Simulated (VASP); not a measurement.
# B (R-3m) in VASP: further runs

Aim: see how the results for B move with the level of theory and the settings. Levels: LDA, HSE06. Tasks: single point.

Everything below comes from runs of VASP 6.6.1. Logs are shortened: lines on timing, memory, paths and dates and some standing lists are left out, and cuts for length are marked.

## Step 1: The cell of the first run

The structure is trigonal, space group R-3m (No. 166). The conventional cell has a = 4.918 Å, b = 4.918 Å, c = 12.581 Å, α = 90.00°, β = 90.00°, γ = 120.00°. B (site symmetry m) has 6 B at 1.67 to 1.81 Å within 2.2 Å. B (site symmetry m) has 7 B at 1.79 to 2.01 Å within 2.4 Å.

## Step 2: Single point, LDA

File INCAR:

```
PREC = Accurate
ENCUT = 520
EDIFF = 1E-6
ISMEAR = 0
SIGMA = 0.01
LREAL = False
LASPH = True
NELM = 100
ALGO = Normal
ISIF = 2
LWAVE = False
LCHARG = True
GGA = CA
LELF = True
LVHAR = True
NBANDS = 30
LUSENCCL = False
```

File KPOINTS:

```
regular mesh
0
Gamma
  4 4 4
```

File POSCAR:

```
B
1.0
    2.4589500000      1.4196754444      4.1935000000
   -2.4589500000      1.4196754444      4.1935000000
    0.0000000000     -2.8393508888      4.1935000000
B
12
Direct
    0.0101900000      0.6536100000      0.0101900000
    0.0101900000      0.0101900000      0.6536100000
    0.6536100000      0.0101900000      0.0101900000
    0.9898100000      0.3463900000      0.9898100000
    0.3463900000      0.9898100000      0.9898100000
    0.9898100000      0.9898100000      0.3463900000
    0.2211800000      0.6306000000      0.2211800000
    0.2211800000      0.2211800000      0.6306000000
    0.6306000000      0.2211800000      0.2211800000
    0.7788200000      0.3694000000      0.7788200000
    0.3694000000      0.7788200000      0.7788200000
    0.7788200000      0.7788200000      0.3694000000
```

Potentials or basis: VASP PAW LDA potentials, release 64 (B).

Command:

```
cat potpaw_LDA.64/B/POTCAR > POTCAR
mpirun -np 1 vasp_std > vasp.out
```

OUTCAR:

```text
PREC = Accurate
   ENCUT = 520
   EDIFF = 1E-6
   ISMEAR = 0
   LREAL = False
   LASPH = True
   NELM = 100
   ISIF = 2
   GGA = CA

 ion  position               nearest neighbor table
   1  0.010  0.654  0.010-   4 1.67   2 1.75   3 1.75   7 1.80  11 1.81  12 1.81
   2  0.010  0.010  0.654-   6 1.67   3 1.75   1 1.75   8 1.80  10 1.81  11 1.81
   3  0.654  0.010  0.010-   5 1.67   2 1.75   1 1.75   9 1.80  10 1.81  12 1.81
   4  0.990  0.346  0.990-   1 1.67   6 1.75   5 1.75  10 1.80   9 1.81   8 1.81
   5  0.346  0.990  0.990-   3 1.67   6 1.75   4 1.75  11 1.80   7 1.81   8 1.81
   6  0.990  0.990  0.346-   2 1.67   4 1.75   5 1.75  12 1.80   9 1.81   7 1.81
   7  0.221  0.631  0.221-  11 1.79  12 1.79   1 1.80   5 1.81   6 1.81   8 2.01   9 2.01
   8  0.221  0.221  0.631-  10 1.79  11 1.79   2 1.80   4 1.81   5 1.81   7 2.01   9 2.01
   9  0.631  0.221  0.221-  10 1.79  12 1.79   3 1.80   4 1.81   6 1.81   8 2.01   7 2.01
  10  0.779  0.369  0.779-   9 1.79   8 1.79   4 1.80   3 1.81   2 1.81  12 2.01  11 2.01
  11  0.369  0.779  0.779-   7 1.79   8 1.79   5 1.80   1 1.81   2 1.81  12 2.01  10 2.01
  12  0.779  0.779  0.369-   7 1.79   9 1.79   6 1.80   3 1.81   1 1.81  10 2.01  11 2.01

  LATTYP: Found a trigonal (rhomboedric) cell.
 ALAT       =     5.0643218421
 COS(alpha) =     0.5284944640

  Lattice vectors:

 A1 = (   2.4589500000,   1.4196754444,   4.1935000000)
 A2 = (  -2.4589500000,   1.4196754444,   4.1935000000)
 A3 = (   0.0000000000,  -2.8393508888,   4.1935000000)

Analysis of symmetry for initial positions (statically):
=====================================================================
 Subroutine PRICEL returns:
 Original cell was already a primitive cell.

 Routine SETGRP: Setting up the symmetry group for a
 trigonal (rhombohedral) supercell.

 Subroutine GETGRP returns: Found 12 space group operations
 (whereof 12 operations were pure point group operations)
 out of a pool of 12 trial point group operations.

The static configuration has the point symmetry D_3d.

Analysis of symmetry for dynamics (positions and initial velocities):
=====================================================================
 Subroutine PRICEL returns:
 Original cell was already a primitive cell.

 Routine SETGRP: Setting up the symmetry group for a
 trigonal (rhombohedral) supercell.

 Subroutine GETGRP returns: Found 12 space group operations
 (whereof 12 operations were pure point group operations)
 out of a pool of 12 trial point group operations.

The dynamic configuration has the point symmetry D_3d.

 Subroutine INISYM returns: Found 12 space group operations
 (whereof 12 operations are pure point group operations),
 and found     1 'primitive' translations

----------------------------------------------------------------------------------------

                                     Primitive cell

  volume of cell :      87.8348

  direct lattice vectors                    reciprocal lattice vectors
     2.458950000  1.419675444  4.193500000     0.203338823  0.117397724  0.079488097
    -2.458950000  1.419675444  4.193500000    -0.203338823  0.117397724  0.079488097
     0.000000000 -2.839350889  4.193500000     0.000000000 -0.234795449  0.079488097

  length of vectors
     5.064321842  5.064321842  5.064321842     0.247885579  0.247885579  0.247885579

  position of ions in fractional coordinates (direct lattice)
     0.010190000  0.653610000  0.010190000
     0.010190000  0.010190000  0.653610000
     0.653610000  0.010190000  0.010190000
     0.989810000  0.346390000  0.989810000
     0.346390000  0.989810000  0.989810000
     0.989810000  0.989810000  0.346390000
     0.221180000  0.630600000  0.221180000
     0.221180000  0.221180000  0.630600000
     0.630600000  0.221180000  0.221180000
     0.778820000  0.369400000  0.778820000
     0.369400000  0.778820000  0.778820000
     0.778820000  0.778820000  0.369400000

  ion indices of the primitive-cell ions
   primitive index   ion index
                 1           1
                 2           2
                 3           3
                 4           4
                 5           5
                 6           6
                 7           7
                 8           8
                 9           9
                10          10
                11          11
                12          12

----------------------------------------------------------------------------------------

 KPOINTS: regular mesh

Automatic generation of k-mesh.
 Grid dimensions read from file:
 generate k-points for:    4    4    4

 Generating k-lattice:

  Cartesian coordinates                     Fractional coordinates (reciprocal lattice)
     0.050834706  0.029349431  0.019872024     0.250000000 -0.000000000  0.000000000
    -0.050834706  0.029349431  0.019872024    -0.000000000  0.250000000  0.000000000
     0.000000000 -0.058698862  0.019872024     0.000000000  0.000000000  0.250000000

  Length of vectors
     0.061971395  0.061971395  0.061971395

  Shift w.r.t. Gamma in fractional coordinates (k-lattice)
     0.000000000  0.000000000  0.000000000

 Subroutine IBZKPT returns following result:
 ===========================================

 Found     13 irreducible k-points:

 Following reciprocal coordinates:
            Coordinates               Weight
  0.000000  0.000000  0.000000      1.000000
  0.250000  0.000000  0.000000      6.000000
  0.500000  0.000000  0.000000      3.000000
  0.250000  0.250000  0.000000      6.000000
  0.500000  0.250000  0.000000     12.000000
 -0.250000  0.250000  0.000000      6.000000
  0.500000  0.500000  0.000000      3.000000
  0.250000  0.250000  0.250000      2.000000
  0.500000  0.250000  0.250000      6.000000
 -0.250000  0.250000  0.250000      6.000000
  0.500000  0.500000  0.250000      6.000000
 -0.250000  0.500000  0.250000      6.000000
  0.500000  0.500000  0.500000      1.000000
   k-points           NKPTS =     13   k-points in BZ     NKDIM =     13   number of bands    NBANDS=     30
   number of dos      NEDOS =    301   number of ions     NIONS =     12
   total plane-waves  NPLWV =  64000
   dimension x,y,z NGX =    40 NGY =   40 NGZ =   40
   dimension x,y,z NGXF=    80 NGYF=   80 NGZF=   80
   ions per type =              12
   NGX,Y,Z   is equivalent  to a cutoff of  13.13, 13.13, 13.13 a.u.
   NGXF,Y,Z  is equivalent  to a cutoff of  26.26, 26.26, 26.26 a.u.
 SYSTEM =  unknown system
   PREC   = accura    normal or accurate (medium, high low for compatibility)
   ISTART =      0    job   : 0-new  1-cont  2-samecut
   ICHARG =      2    charge: 1-file 2-atom 10-const
   ISPIN  =      1    spin polarized calculation?
   LNONCOLLINEAR =      F non collinear calculations
   LSORBIT =      F    spin-orbit coupling
   LASPH  =      T    aspherical Exc in radial PAW
   ENCUT  =  520.0 eV  38.22 Ry    6.18 a.u.   9.42  9.42  9.42*2*pi/ulx,y,z
   NELM   =    100;   NELMIN=  2; NELMDL= -5     # of ELM steps
   EDIFF  = 0.1E-05   stopping-criterion for ELM
   LREAL  =      F    real-space projection
   EDIFFG = 0.1E-04   stopping-criterion for IOM
   NSW    =      0    number of steps for IOM
   IBRION =     -1    ionic relax: 0-MD 1-quasi-New 2-CG
   NFREE  =      0    steps in history (QN), initial steepest desc. (CG)
   ISIF   =      2    stress and relaxation
   ISYM   =      2    0-nonsym 1-usesym 2-fastsym
   POTIM  = 0.5000    time-step for ionic-motion
   TEBEG  =    0.0;   TEEND  =   0.0 temperature during run
   PSTRESS=    0.0 pullay stress
   NELECT =      36.0000    total number of electrons
   NUPDOWN=      -1.0000    fix difference up-down
   EMIN   =  10.00;   EMAX   =-10.00  energy-range for DOS
   EFERMI =   0.00;   METHOD = LEGACY
   ISMEAR =     0;   SIGMA  =   0.01  broadening in eV -4-tet -1-fermi 0-gaus
   EFERMI_NEDOS =   21; number of points for ismear=-14 and -15
   IALGO  =     38    algorithm
   IMIX   =      4    mixing-type and parameters
     AMIX     =   0.40;   BMIX     =  1.00
     AMIX_MAG =   1.60;   BMIX_MAG =  1.00
  volume/ion in A,a.u.               =       7.32        49.39
  Fermi-wavevector in a.u.,A,eV,Ry     =   1.216056  2.298012 20.120177  1.478791
  Thomas-Fermi vector in A             =   2.351422
   LORBIT       =      0    0 simple, 1 ext, 2 COOP (PROOUT), +10 PAW based schemes
   GGA     = CA    functional components
   LHFCALC =     F    Hartree Fock is set to
   AEXX    =    0.0000 exact exchange contribution
   IVDW    =     0    specifies the selected vdW correction
   LEPSILON=     F    determine dielectric tensor
   LRPA    =     F    only Hartree local field effects (RPA)
 non-spin polarized calculation
 Gauss-broadening in eV      SIGMA  =   0.01
  energy-cutoff  :      520.00
  volume of cell :       87.83
 maximum number of plane-waves:      2385
 NGX is ok and might be reduce to    40
   NGX = 19   NGY = 19   NGZ = 19

 number of electron      36.0000000 magnetization

 Free energy of the ion-electron system (eV)
  ---------------------------------------------------
  ext. energy  EPLUGINS =         0.00000000
  ---------------------------------------------------
  free energy    TOTEN  =       -89.47006785 eV

  energy without entropy =      -89.47006785  energy(sigma->0) =      -89.47006785

 E-fermi :   5.9379     XC(G=0): -11.6515

 val. band max:        5.8966473197   @ k =   0.5000   0.5000   0.5000
 cond. band min:       7.3364947090   @ k =   0.0000   0.0000   0.0000
 fundamental gap:      1.4398473893
 Fermi energy:         5.9379197170

 k-point     1 :       0.0000    0.0000    0.0000
  band No.  band energies     occupation
      1     -10.0029      2.00000
      2      -4.3276      2.00000
      3      -4.0821      2.00000
      4      -4.0821      2.00000
      5      -3.0716      2.00000
      6      -2.4265      2.00000
[... 22 lines left out ...]
     29      15.4428      0.00000
     30      15.9306      0.00000

 k-point     2 :       0.2500    0.0000    0.0000
  band No.  band energies     occupation
      1      -9.6686      2.00000
      2      -5.9176      2.00000
      3      -4.4906      2.00000
      4      -4.4810      2.00000
      5      -3.1405      2.00000
      6      -2.1419      2.00000
[... 22 lines left out ...]
     29      14.3775      0.00000
     30      14.9750      0.00000

 k-point     3 :       0.5000    0.0000    0.0000
  band No.  band energies     occupation
      1      -9.1267      2.00000
      2      -7.1690      2.00000
      3      -4.7384      2.00000
      4      -4.5851      2.00000
      5      -3.4772      2.00000
      6      -2.3662      2.00000
[... 22 lines left out ...]
     29      13.7010      0.00000
     30      14.9773      0.00000

 k-point     4 :       0.2500    0.2500    0.0000
  band No.  band energies     occupation
      1      -9.5858      2.00000
      2      -5.7335      2.00000
      3      -4.9164      2.00000
      4      -4.7979      2.00000
      5      -3.4915      2.00000
      6      -2.2454      2.00000
[... 253 lines left out ...]
     29      15.2599      0.00000
     30      15.6436      0.00000

 k-point    12 :      -0.2500    0.5000    0.2500
  band No.  band energies     occupation
      1      -8.8844      2.00000
      2      -6.6100      2.00000
      3      -6.1841      2.00000
      4      -5.5214      2.00000
      5      -1.9831      2.00000
      6      -1.9565      2.00000
[... 22 lines left out ...]
     29      14.8279      0.00000
     30      16.0513      0.00000

 k-point    13 :       0.5000    0.5000    0.5000
  band No.  band energies     occupation
      1      -9.4438      2.00000
      2      -6.5576      2.00000
      3      -4.2305      2.00000
      4      -4.2305      2.00000
      5      -3.6926      2.00000
      6      -2.7059      2.00000
[... 22 lines left out ...]
     29      14.1338      0.00000
     30      15.7408      0.00000

------------------------ aborting loop because EDIFF is reached ----------------------------------------

  FORCE on cell =-STRESS in cart. coord.  units (eV):
  Direction    XX          YY          ZZ          XY          YZ          ZX
  --------------------------------------------------------------------------------------
  -------------------------------------------------------------------------------------
  Total       -5.7725057     -5.7725057     -5.6084071      0.0000000      0.0000000      0.0000000
  in kB     -105.2951312   -105.2951312   -102.3018413      0.0000000      0.0000000      0.0000000
  external PRESSURE =    -104.2973679 kB  Pullay stress =       0.0000000 kB

 VOLUME and BASIS-vectors are now :
 -----------------------------------------------------------------------------
  energy-cutoff  :      520.00
  volume of cell :       87.83
      direct lattice vectors                 reciprocal lattice vectors
     2.458950000  1.419675444  4.193500000     0.203338823  0.117397724  0.079488097
    -2.458950000  1.419675444  4.193500000    -0.203338823  0.117397724  0.079488097
     0.000000000 -2.839350889  4.193500000     0.000000000 -0.234795449  0.079488097

 POSITION                                       TOTAL-FORCE (eV/Angst)
 -----------------------------------------------------------------------------------
     -1.58214      0.91345      2.82638        -0.210415      0.121483      0.238603
      0.00000     -1.82690      2.82638         0.000000     -0.242966      0.238603
      1.58214      0.91345      2.82638         0.210415      0.121483      0.238603
      1.58214     -0.91345      9.75412         0.210415     -0.121483     -0.238603
     -1.58214     -0.91345      9.75412        -0.210415     -0.121483     -0.238603
      0.00000      1.82690      9.75412         0.000000      0.242966     -0.238603
     -1.00674      0.58124      4.49946        -0.231196      0.133481     -0.099265
      0.00000     -1.16249      4.49946         0.000000     -0.266962     -0.099265
      1.00674      0.58124      4.49946         0.231196      0.133481     -0.099265
      1.00674     -0.58124      8.08104         0.231196     -0.133481      0.099265
     -1.00674     -0.58124      8.08104        -0.231196     -0.133481      0.099265
      0.00000      1.16249      8.08104         0.000000      0.266962      0.099265
 -----------------------------------------------------------------------------------
    total drift:                               -0.000000      0.000000     -0.000000

  FREE ENERGIE OF THE ION-ELECTRON SYSTEM (eV)
  ---------------------------------------------------
  free  energy   TOTEN  =       -89.4700678512 eV

  energy  without entropy=      -89.4700678512  energy(sigma->0) =      -89.47006785
```

Run time: 40 s. Hardware: 1 × NVIDIA H100 80GB with 1 thread of AMD EPYC 7R13 (Zen 3), shared host; peak memory 1.2 GiB.

Results:

| Item | Value |
| --- | --- |
| Free energy | -89.4701 eV |
| Pressure | -10.4 GPa |
| Largest force | 0.341 eV/Å |
| Band gap on the k mesh | 1.44 eV (least direct gap 1.79 eV) |

Forces in eV/Å, atoms in the order of the input:
```
B   -0.210  0.121  0.239
B    0.000 -0.243  0.239
B    0.210  0.121  0.239
B    0.210 -0.121 -0.239
B   -0.210 -0.121 -0.239
B    0.000  0.243 -0.239
B   -0.231  0.133 -0.099
B    0.000 -0.267 -0.099
B    0.231  0.133 -0.099
B    0.231 -0.133  0.099
B   -0.231 -0.133  0.099
B    0.000  0.267  0.099
```

Caveat: the cell stands under tension. A k mesh can miss the band edges.

## Step 3: Single point, HSE06

POSCAR is that of step 2.

File INCAR.step1:

```
ALGO = Normal
EDIFF = 1E-5
ENCUT = 520
GGA = PE
ISIF = 2
ISMEAR = 0
LASPH = True
LCHARG = False
LREAL = False
LUSENCCL = False
LWAVE = True
NBANDS = 30
NELM = 80
PREC = Accurate
SIGMA = 0.01
```

File INCAR.step2:

```
ALGO = Normal
EDIFF = 1E-7
ENCUT = 520
GGA = PE
HFSCREEN = 0.2079
ISIF = 2
ISMEAR = 0
ISTART = 1
LASPH = True
LCHARG = False
LHFCALC = True
LREAL = False
LUSENCCL = False
LWAVE = False
NBANDS = 30
NELM = 80
PREC = Accurate
PRECFOCK = Fast
SIGMA = 0.01
```

File KPOINTS:

```
k-points
0
Gamma
  4 4 4
```

Potentials or basis: VASP PAW PBE potentials, release 64 (B).

Command:

```
cat potpaw_PBE.64/B/POTCAR > POTCAR
cp INCAR.step1 INCAR
mpirun -np 1 vasp_std > vasp.out
cp INCAR.step2 INCAR
mpirun -np 1 vasp_std > vasp.out
```

It took 33 min on 1 × NVIDIA H100 80GB with 1 thread of AMD EPYC 7R13 (Zen 3), shared host; peak memory 1.2 GiB.

It converged, with:

```yaml
Free_energy: -88.9370 eV
Pressure: -5.7 GPa
Largest_force: 0.253 eV/Å
Band_gap_on_the_k_mesh: 2.01 eV (least direct gap 2.41 eV)
```

Forces on the atoms (eV/Å):
```
B   -0.135  0.078  0.148
B    0.000 -0.156  0.148
B    0.135  0.078  0.148
B    0.135 -0.078 -0.148
B   -0.135 -0.078 -0.148
B    0.000  0.156 -0.148
B   -0.208  0.120 -0.077
B    0.000 -0.241 -0.077
B    0.208  0.120 -0.077
B    0.208 -0.120  0.077
B   -0.208 -0.120  0.077
B    0.000  0.241  0.077
```

Stress tensor (GPa, compression positive):
```
-6.03  0.00  0.00
 0.00 -6.03  0.00
 0.00  0.00 -5.08
```

Levels at points of the mesh, in eV from the valence-band top:
| k point | band 15 | band 16 | band 17 | band 18 | band 19 | band 20 | band 21 | band 22 |
| --- | --- | --- | --- | --- | --- | --- | --- | --- |
| (0.00, 0.00, 0.00) | -1.57 | -1.20 | -1.20 | -0.40 | 2.01 | 5.53 | 5.53 | 5.61 |
| (0.50, 0.00, 0.00) | -2.95 | -2.24 | -1.86 | -0.93 | 2.54 | 4.02 | 4.43 | 5.66 |
| (0.50, 0.50, 0.00) | -3.22 | -3.01 | -2.34 | -2.23 | 2.03 | 3.33 | 3.60 | 4.23 |
| (0.50, 0.50, 0.50) | -3.26 | -2.04 | -2.04 | 0.00 | 3.32 | 3.49 | 3.49 | 5.94 |

Caveat: the cell stands under tension; the PAW data sets were made with another functional, which shifts forces and pressure a little.
